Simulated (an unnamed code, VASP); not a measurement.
# Cross-check of MgO between VASP and the unnamed code, part 2 of 2

Aim: how closely do two programs agree when they are given the same cell, functional and k mesh?

VASP 6.6.1 and the unnamed code.

So far: The starting structure; VASP: band structure, r2SCANh.

### Step 3. The unnamed code: band structure, r2SCANh

Level of this step: the unnamed code beside VASP: Kohn-Sham DFT, plane waves, r2SCANh (unnamed code).

The unnamed code runs on its default PAW (the set named soft_2) files.

The same cell, functional, mesh and smearing now go to the unnamed code, which takes its cutoff from its data sets.

input.yaml

```yaml
crystal:
  lattice:
    - [0.0, 2.10607, 2.10607]
    - [2.10607, 0.0, 2.10607]
    - [2.10607, 2.10607, 0.0]
  atoms:
    - { symbol: Mg, position: [0.0, 0.0, 0.0] }
    - { symbol: O, position: [0.5, 0.5, 0.5] }
hamiltonian:
  xc: r2scanh
  pseudopotentials: { kind: paw }
kpoints:
  mp_grid: { grid: [6, 6, 6] }
  band_path:
    path:
      - [0.0, 0.0, 0.0]
      - [0.5, 0.0, 0.5]
      - [0.5, 0.2, 0.7]
      - [0.4, 0.35, 0.75]
      - [0.15, 0.15, 0.3]
      - [0.2, 0.2, 0.2]
      - [0.55, 0.4, 0.55]
      - [0.6, 0.25, 0.65]
      - [0.5, 0.25, 0.75]
      - [0.5, 0.5, 0.5]
      - [0.375, 0.375, 0.75]
      - [0.5, 0.0, 0.5]
    npoints: 1
scf:
  occupations: { method: gaussian, width: 0.02 }
  n_extra_bands: 7
output:
  forces: true
  stress: true
  eigenvalues: true
```

Run with:

```
dft run input.yaml --threads 4 --pin off --max-ram 9216MiB --backend cpu --events-out ev --progress --plain --runs-dir out
```

Numbers of over 12 decimals in the logs are rounded to 6 here.

The log of the run:

```text
Warning: output.stress: scf.convergence.dr2_threshold = 1e-7 eV (the SCF's general default) is looser than the 2e-10 eV advised for a printed stress (1e-10 eV for each atom of the cell: 2). What an SCF threshold leaves in a stress goes as its square root, and in the free energy as the threshold itself, and one threshold admits the most on a small cell: [figures from the program's tests cut] Set scf.convergence.dr2_threshold to 2e-10 eV or tighter. The threshold is an SCF's pass mark: one that does not reach it within its budget of iterations ends unconverged, or closes short of it on a stop that the run arms, and scf.convergence.dr2_threshold's page says what that costs each kind of run
Warning: output.stress: scf.exx.energy_threshold = 1e-6 eV is looser than the 2e-8 eV advised for a stress under a hybrid functional (1e-8 eV for each atom of the cell: 2). Every SCF of the exchange loop can meet its threshold on dr2 while the loop round them stops early: no threshold on dr2 bounds what that leaves in the stress. Set scf.exx.energy_threshold to 2e-8 eV or tighter. The threshold is the loop's pass mark: a loop that does not reach it within its budget of cycles ends unconverged, and scf.exx.energy_threshold's page has the law
scf.n_extra_bands = 7 over 8 filled bands (N_el = 16.0): the run solves 15 bands
Engine: dft, aarch64-unknown-linux-gnu
Pseudopotentials: kind: paw
Pseudopotential: Mg, paw, valence charge 10, recommended cutoff 500 eV (meta_gga), Mg.paw
Pseudopotential: O, paw, valence charge 6, recommended cutoff 500 eV (meta_gga), O.paw
Functional definition: r2SCANh
  parameter a = 0.1
  parameter k0 = 0.174
  parameter k1 = 0.065
  parameter a1 = 4.9479
  exchange = (1 - a)*r2scan_x(k0 = k0, k1 = k1, a1 = a1) + a*exact_x
  correlation = r2scan_c
Crystal: 2 atoms, lattice volume = 18.683 Å³
Basis set: ecut = 500 eV, 459 PW (Γ), exchange–correlation on 96×96×96 points (64 copies of the dense FFT grid, shifted against one another)
Bands: 15, of which v1, the nominal top of the filled ones, is band 8 counted from 1 (7 counted from 0)
Symmetry: 48 space group operations
Space group: Fm-3m (ITA 225), of the structure as read, at distance tolerance 2.7e-5 Å
k-points: 16 of 216
Non-local potential: Mg, projectors of the file, l = 0: 3, l = 1: 2, l = 2: 1
Non-local potential: O, projectors of the file, l = 0: 2, l = 1: 2, l = 2: 1
PAW form: soft (Blöchl's): semilocal exchange-correlation on the pseudo side does not see the compensation charge
PAW frozen core: Mg, regenerated for the run's functional, and the local potential with it (the file was generated under x = pbe(κ = 0.804, μ = 0.219515), c = pbe(β = 0.066725))
PAW frozen core: O, regenerated for the run's functional, and the local potential with it (the file was generated under x = pbe(κ = 0.804, μ = 0.219515), c = pbe(β = 0.066725))
PAW one-centre angular grid: Mg, 302 points (default); XC on 224 Gauss nodes
PAW one-centre angular grid: O, 302 points (default); XC on 160 Gauss nodes
Initial density: superposition of atomic densities (neutral atoms: chi_scale 0, normalization atom), corrected by the library's trained network
Initial wavefunctions: pseudopotential atomic-orbital guess
Functional: x = r2scan, c = r2scan; τ floored in thin density (d = 2e-4 eV/Å³), warm-up for x = 0.9 r2scan + 0.1 exact, c = r2scan; τ floored in thin density (d = 2e-4 eV/Å³)
SCF iter   1: F=—  HF=-2498.251306 eV  |F-HF|=—  |Δ(HF+E_count)|=         —  Δρ=9.75e-3  dr2=1.04e-2  dr2_τ=7.06e-2  ethr=1.77e-3  ⟨swp⟩=7.1  Hψ=1114  notcnv=0
preconditioner: auto → none  [insulator: Δε(μ)=5.549 eV  Ē_g=24.282 eV  σ=0.020 eV  W_gap=1.00  n_scr=8 (ndim 8)  ℏωp=24.3 eV  f_vac=0.000  D(μ)=0.00/eV (n_scr^D=0)]
SCF iter   2: F=-2498.334721 eV  HF=-2498.334795 eV  |F-HF|=7.44e-5  |Δ(HF+E_count)|=   8.35e-2  Δρ=4.72e-3  dr2=1.66e-3  dr2_τ=2.27e-4  ethr=6.48e-5  ⟨swp⟩=4.3  Hψ=750  notcnv=0  defer=5
SCF 1 stopped early in 2 iterations: F = -2498.334721 eV  dr2 = 1.66e-3
  greatest PAW one-centre occupation: 1.000 electrons in one spin orbital (limit 2), on the Mg atom at site 0 (counted from 0), in its partial waves of l = 0
Initial density: handed on by an earlier stage of this run
Initial wavefunctions: those handed on with the density
Functional: x = 0.9 r2scan + 0.1 exact, c = r2scan; τ floored in thin density (d = 2e-4 eV/Å³)
Frozen-core exchange: fock
SCF iter   1: F=—  HF=-2498.105011 eV  |F-HF|=—  |Δ(HF+E_count)|=         —  Δρ=6.42e-3  dr2=3.45e-3  dr2_τ=2.87e-4  ethr=1.03e-4  ⟨swp⟩=3.4  Hψ=641  notcnv=0
preconditioner: auto → none  [insulator: Δε(μ)=6.500 eV  Ē_g=25.301 eV  σ=0.020 eV  W_gap=1.00  n_scr=8 (ndim 8)  ℏωp=24.3 eV  f_vac=0.000  D(μ)=0.00/eV (n_scr^D=0)]
SCF iter   2: F=—  HF=-2498.104571 eV  |F-HF|=—  |Δ(HF+E_count)|=   4.40e-4  Δρ=3.11e-3  dr2=9.65e-4  dr2_τ=7.74e-5  ethr=1.96e-5  ⟨swp⟩=2.2  Hψ=483  notcnv=0  defer=2
iter 3 solved again at ethr=1.89e-7 eV; its pass at ethr=4.08e-6 eV (dr2=3.02e-5 eV) is discarded
SCF iter   3: F=—  HF=-2498.104465 eV  |F-HF|=—  |Δ(HF+E_count)|=   1.05e-4  Δρ=4.02e-4  dr2=3.65e-5  dr2_τ=4.59e-6  ethr=1.89e-7  ⟨swp⟩=3.0  Hψ=845  notcnv=0
SCF iter   4: F=—  HF=-2498.104596 eV  |F-HF|=—  |Δ(HF+E_count)|=   1.31e-4  Δρ=1.24e-4  dr2=1.14e-6  dr2_τ=1.44e-7  ethr=1.89e-7  ⟨swp⟩=3.1  Hψ=440  notcnv=0  defer=1
SCF iter   5: F=-2498.104596 eV  HF=-2498.104596 eV  |F-HF|=1.92e-8  |Δ(HF+E_count)|=   1.75e-7  Δρ=1.73e-5  dr2=4.92e-8  dr2_τ=7.35e-9  ethr=6.58e-9  ⟨swp⟩=2.8  Hψ=417  notcnv=0  defer=1
SCF 2 converged in 5 iterations: F = -2498.104596 eV  dr2 = 4.92e-8
hybrid outer 1: dexx = +9.193e-5 eV, tail = 6.92e-7 eV
Frozen-core exchange: fock
SCF iter   1: F=—  HF=-2498.104599 eV  |F-HF|=—  |Δ(HF+E_count)|=         —  Δρ=3.38e-5  dr2=1.06e-7  dr2_τ=2.04e-8  ethr=2.16e-8  ⟨swp⟩=4.6  Hψ=636  notcnv=0
preconditioner: auto → none  [insulator: Δε(μ)=6.496 eV  Ē_g=25.277 eV  σ=0.020 eV  W_gap=1.00  n_scr=8 (ndim 8)  ℏωp=24.3 eV  f_vac=0.000  D(μ)=0.00/eV (n_scr^D=0)]
SCF iter   2: F=-2498.104599 eV  HF=-2498.104599 eV  |F-HF|=3.23e-9  |Δ(HF+E_count)|=   8.82e-9  Δρ=9.06e-6  dr2=3.76e-9  dr2_τ=1.41e-9  ethr=6.56e-10  ⟨swp⟩=3.0  Hψ=413  notcnv=0
SCF 3 converged in 2 iterations: F = -2498.104599 eV  dr2 = 3.76e-9
  Residual-converged pass: ⟨swp⟩=3.3  Hψ=496  notcnv=0  max |occ|·‖R‖ = 2.4e-6 eV (tolerance 2.4e-6 eV)  dr2=3.78e-9  dr2_τ=1.48e-9  dr2_onsite=1.28e-9  max |Δocc| = 0.0e0
hybrid outer 2: dexx = +1.454e-9 eV, tail = 1.27e-8 eV, Δε = 2.40e-4 eV (about 7.02e-5 eV left of the loop's levels)
NSCF: frozen V_eff on 12 k-points
hybrid SCF converged: 2 outer / 7 inner (+2 warm-up), last move |dexx| = 1.45e-9 eV, tail = 1.27e-8 eV
Stability not checked: this state was not tested for a lower state beside it, because the functional holds exact exchange (a hybrid, or Hartree-Fock), whose exchange loop this test does not read (fock_operator; see scf.lower_state_search)
Free energy (F): -2498.104599 eV
Frozen-core exchange: fock
Harris-Foulkes:  -2498.104599 eV  (|F-HF|=3.23e-9)
Internal energy: -2498.104599 eV  (E = F + TS)
E sigma→0 (E₀):  -2498.104599 eV
Fermi energy:    10.365312 eV
--- Per-component energies (eV) ---
  E_band       = -331.550968
  E_kinetic    = 256.869880
  E_local      = -1604.918150  (includes V_loc(G=0)·N_el)
  E_nonlocal   = 141.981972
  E_hartree    = 556.381488
  E_xc         = -93.898994
  E_vxc        = -134.671617  (∫ρ·V_xc dr)
  E_exx        = -31.324431  (= α·E_x^exact, valence–valence)
  E_paw        = -433.778683  (= ΣΔE_a)
  E_vpaw       = -49.203419  (= ΣTr[D̂ρ^β])
  E_aug_tail   = 0.001061  (compensation charges beyond the density's cutoff)
  E_vtau       = 8.276797  (kinetic-family band-sum trace: ∫τ·v_τ [+ j·A + Jᵃ·Aᵃ] dr)
  E_ewald      = -1289.342815
  E_core_change = -0.075925  (= ΣΔE_core)
  E_smearing   = -0.000000  (= −TS)
  E_closure    = -0.000002  (closes the sum)
  Σ components = -2498.104599   (vs F -2498.104599, Δ=-4.55e-13)
--- Forces (eV/Å), atoms counted from 1 ---
  atom   1  Mg     0.00000000    -0.00000000     0.00000000
  atom   2  O      0.00000000    -0.00000000     0.00000000
  max |Σ_I F_I| component: 3.00e-29 eV/Å
--- Stress (GPa, compression-positive) ---
       -2.327842       0.000000      -0.000000
        0.000000      -2.327842      -0.000000
       -0.000000       0.000000      -2.327842
  P = ⅓ Tr σ = -2.3278 GPa (-23.278 kbar)
--- Band table (eV; the first three rows and the last of 16) ---
  k-point 0: bands = [... 4 lower, -11.5832, 7.1173, 7.1173, 7.1173, 13.6132, 24.8967, 24.8967, 24.8967, ... 3 higher]
  k-point 1: bands = [... 4 lower, -11.2890, 5.6110, 6.9315, 6.9315, 15.0510, 22.5671, 25.5175, 25.5175, ... 3 higher]
  k-point 2: bands = [... 4 lower, -10.6351, 3.3649, 6.5838, 6.5838, 16.6216, 21.5500, 25.8230, 25.8230, ... 3 higher]
  k-point 15: bands = [... 4 lower, -10.0002, 3.4602, 4.8082, 5.3913, 19.5622, 20.6845, 21.7409, 25.9011, ... 3 higher]
```

It took 12 s on 4 threads of Arm Neoverse V1, shared host; peak memory 0.68 GiB.

### Step 4. Side by side

Known differences besides the PAW data sets themselves: exact exchange at q = 0 is treated differently, which shows on coarse meshes; VASP keeps PBE cores, the unnamed code makes them for the functional; the data sets hold 16 valence electrons in the unnamed code (default PAW (the set named soft_2) files) and 8 in VASP; the cutoff is 500 eV in the unnamed code and 520 eV in VASP; VASP takes a coarser grid for exact exchange (PRECFOCK = Fast). Total energies have different zeros and are not compared.

Compared:

```
                     quantity  unnamed  VASP  difference
gap over the path points (eV)   6.496  6.464      +0.032
```

Levels at points of the path, from each program's valence-band top (eV; 3 filled, then empty):

```
k (reciprocal lattice)                        unnamed                           VASP
     0.000 0.000 0.000      0.00 0.00 0.00 6.50 17.78      0.00 0.00 0.00 6.46 17.78
     0.500 0.000 0.500  -4.20 -1.41 -1.41 10.91 12.05  -4.23 -1.42 -1.42 10.90 11.97
     0.500 0.200 0.700  -3.43 -2.60 -1.79 12.95 14.03  -3.45 -2.62 -1.79 12.94 13.95
     0.400 0.350 0.750  -3.57 -2.77 -1.26 12.09 13.97  -3.59 -2.79 -1.27 12.07 13.91
     0.150 0.150 0.300   -2.37 -0.78 -0.28 9.14 14.40   -2.37 -0.79 -0.28 9.11 14.40
     0.200 0.200 0.200   -1.99 -0.26 -0.26 8.35 15.03   -1.99 -0.25 -0.25 8.33 15.02
     0.550 0.400 0.550  -4.42 -1.45 -0.83 10.71 14.62  -4.43 -1.46 -0.83 10.69 14.60
     0.600 0.250 0.650  -3.57 -2.77 -1.26 12.09 13.97  -3.59 -2.79 -1.27 12.07 13.91
     0.500 0.250 0.750  -3.04 -3.04 -1.83 13.67 13.67  -3.06 -3.06 -1.83 13.66 13.66
     0.500 0.500 0.500   -4.74 -0.70 -0.70 9.71 14.87   -4.75 -0.70 -0.70 9.68 14.85
```

Among the levels compared (up to four filled and three empty ones at each point), filled levels agree within 29 meV and empty ones within 81 meV.

### Step 5. Results

```yaml
difference_in_gap_over_the_path_points_band_structure_r2scanh: 0.032 eV
```

**Reading.** The difference in gap over the path points is 0.032 eV (band structure, r2SCANh), within the 0.08 eV picked in this series as the mark of a large difference. How closely two codes agree says nothing of how well the functional describes the real material.

[Lines on the potential files, build, host, timing and source positions are cut from VASP's logs without a mark.]

[Logs are printed without paths, hosts, clocks, repeated set-up lines and the standing remarks that a program may print on its own settings, such as how far it seeks lower states.]

[Hosts, paths, dates, database ids (printed as entryN), source tags and the programs' standing remarks are cut or masked in the printed files.]
